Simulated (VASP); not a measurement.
A run of VASP 6.6.1 is set up as follows.

Contents of INCAR:

```
SYSTEM = Sr8Ti7FeO24
PREC = Normal ; ENCUT = 450
EDIFF = 1E-6 ; ISMEAR = 0
SIGMA = 0.01 ; LREAL = Auto
LASPH = .True. ; NELM = 150
ALGO = Normal ; ISIF = 2
LWAVE = .False. ; LCHARG = .False.
ISPIN = 2 ; MAGMOM = 0 0 0 0 0 0 0 0 4 0 0 0 0 0 0 0 0 0 0 0 0 0 0 0 0 0 0 0 0 0 0 0 0 0 0 0 0 0 0 0
LORBIT = 11 ; LMAXMIX = 4
GGA = PE ; IBRION = 2
NSW = 70 ; EDIFFG = -0.025
AMIX = 0.2 ; BMIX = 1E-4
AMIX_MAG = 0.8 ; BMIX_MAG = 1E-4
ICORELEVEL = 1 ; LUSENCCL = .False.
```

KPOINTS

```
regular mesh
0
Monkhorst
  2 2 2
  0 0 0
```

The input POSCAR:

```
Sr8Ti7FeO24
1.0
    7.8804100000      0.0000000000      0.0000000000
    0.0000000000     -7.8804100000      0.0000000000
    0.0000000000      0.0000000000     -7.8804100000
Sr Fe Ti O
8 1 7 24
Direct
    0.2500000000      0.2500000000      0.2500000000
    0.2500000000      0.2500000000      0.7500000000
    0.2500000000      0.7500000000      0.2500000000
    0.2500000000      0.7500000000      0.7500000000
    0.7500000000      0.2500000000      0.2500000000
    0.7500000000      0.2500000000      0.7500000000
    0.7500000000      0.7500000000      0.2500000000
    0.7500000000      0.7500000000      0.7500000000
    0.0000000000      0.5000000000      0.5000000000
    0.0000000000      0.5000000000      0.0000000000
    0.0000000000      0.0000000000      0.5000000000
    0.0000000000      0.0000000000      0.0000000000
    0.5000000000      0.5000000000      0.5000000000
    0.5000000000      0.5000000000      0.0000000000
    0.5000000000      0.0000000000      0.5000000000
    0.5000000000      0.0000000000      0.0000000000
    0.2500000000      0.5000000000      0.5000000000
    0.2500000000      0.5000000000      0.0000000000
    0.2500000000      0.0000000000      0.5000000000
    0.2500000000      0.0000000000      0.0000000000
    0.7500000000      0.5000000000      0.5000000000
    0.7500000000      0.5000000000      0.0000000000
    0.7500000000      0.0000000000      0.5000000000
    0.7500000000      0.0000000000      0.0000000000
    0.0000000000      0.2500000000      0.5000000000
    0.0000000000      0.2500000000      0.0000000000
    0.0000000000      0.7500000000      0.5000000000
    0.0000000000      0.7500000000      0.0000000000
    0.5000000000      0.2500000000      0.5000000000
    0.5000000000      0.2500000000      0.0000000000
    0.5000000000      0.7500000000      0.5000000000
    0.5000000000      0.7500000000      0.0000000000
    0.0000000000      0.5000000000      0.2500000000
    0.0000000000      0.5000000000      0.7500000000
    0.0000000000      0.0000000000      0.2500000000
    0.0000000000      0.0000000000      0.7500000000
    0.5000000000      0.5000000000      0.2500000000
    0.5000000000      0.5000000000      0.7500000000
    0.5000000000      0.0000000000      0.2500000000
    0.5000000000      0.0000000000      0.7500000000
```

Potentials or basis: VASP PAW PBE potentials, release 64 (Sr_sv, Fe, Ti_sv, O).

Command:

```bash
$ cat potpaw_PBE.64/Sr_sv/POTCAR potpaw_PBE.64/Fe/POTCAR potpaw_PBE.64/Ti_sv/POTCAR potpaw_PBE.64/O/POTCAR > POTCAR
$ mpirun -np 1 vasp_std > vasp.out
```

Task: Estimate the site moments.

Result: Sr +0.00; Fe +3.20; Ti +0.02, +0.00, -0.00; O +0.08, +0.01, +0.00 μB.

Task: Predict the net moment.

Result: 4.00 μB per cell.

Final structure:
```yaml
crystal:
  lattice:
    - [7.88041, 0.00000, 0.00000]
    - [0.00000, -7.88041, 0.00000]
    - [0.00000, 0.00000, -7.88041]
  atoms:
    - { symbol: Sr, position: [0.24874, 0.25126, 0.25126] }
    - { symbol: Sr, position: [0.24874, 0.25126, 0.74874] }
    - { symbol: Sr, position: [0.24874, 0.74874, 0.25126] }
    - { symbol: Sr, position: [0.24874, 0.74874, 0.74874] }
    - { symbol: Sr, position: [0.75126, 0.25126, 0.25126] }
    - { symbol: Sr, position: [0.75126, 0.25126, 0.74874] }
    - { symbol: Sr, position: [0.75126, 0.74874, 0.25126] }
    - { symbol: Sr, position: [0.75126, 0.74874, 0.74874] }
    - { symbol: Fe, position: [0.00000, 0.50000, 0.50000] }
    - { symbol: Ti, position: [0.00000, 0.50000, 0.00000] }
    - { symbol: Ti, position: [0.00000, 0.00000, 0.50000] }
    - { symbol: Ti, position: [0.00000, 0.00000, 0.00000] }
    - { symbol: Ti, position: [0.50000, 0.50000, 0.50000] }
    - { symbol: Ti, position: [0.50000, 0.50000, 0.00000] }
    - { symbol: Ti, position: [0.50000, 0.00000, 0.50000] }
    - { symbol: Ti, position: [0.50000, 0.00000, 0.00000] }
    - { symbol: O, position: [0.24895, 0.50000, 0.50000] }
    - { symbol: O, position: [0.24982, 0.50000, 0.00000] }
    - { symbol: O, position: [0.24982, 0.00000, 0.50000] }
    - { symbol: O, position: [0.24968, 0.00000, 0.00000] }
    - { symbol: O, position: [0.75105, 0.50000, 0.50000] }
    - { symbol: O, position: [0.75018, 0.50000, 0.00000] }
    - { symbol: O, position: [0.75018, 0.00000, 0.50000] }
    - { symbol: O, position: [0.75032, 0.00000, 0.00000] }
    - { symbol: O, position: [0.00000, 0.25105, 0.50000] }
    - { symbol: O, position: [0.00000, 0.25018, 0.00000] }
    - { symbol: O, position: [0.00000, 0.74895, 0.50000] }
    - { symbol: O, position: [0.00000, 0.74982, 0.00000] }
    - { symbol: O, position: [0.50000, 0.25018, 0.50000] }
    - { symbol: O, position: [0.50000, 0.25032, 0.00000] }
    - { symbol: O, position: [0.50000, 0.74982, 0.50000] }
    - { symbol: O, position: [0.50000, 0.74968, 0.00000] }
    - { symbol: O, position: [0.00000, 0.50000, 0.25105] }
    - { symbol: O, position: [0.00000, 0.50000, 0.74895] }
    - { symbol: O, position: [0.00000, 0.00000, 0.25018] }
    - { symbol: O, position: [0.00000, 0.00000, 0.74982] }
    - { symbol: O, position: [0.50000, 0.50000, 0.25018] }
    - { symbol: O, position: [0.50000, 0.50000, 0.74982] }
    - { symbol: O, position: [0.50000, 0.00000, 0.25032] }
    - { symbol: O, position: [0.50000, 0.00000, 0.74968] }
```

Cost: the PBE relaxation behind this (40 atoms in its input) took 12 min of wall time on one NVIDIA H100 GPU, with one MPI rank of AMD EPYC 7R13 (Zen 3). The host and GPU were shared with other jobs, which can slow a run.
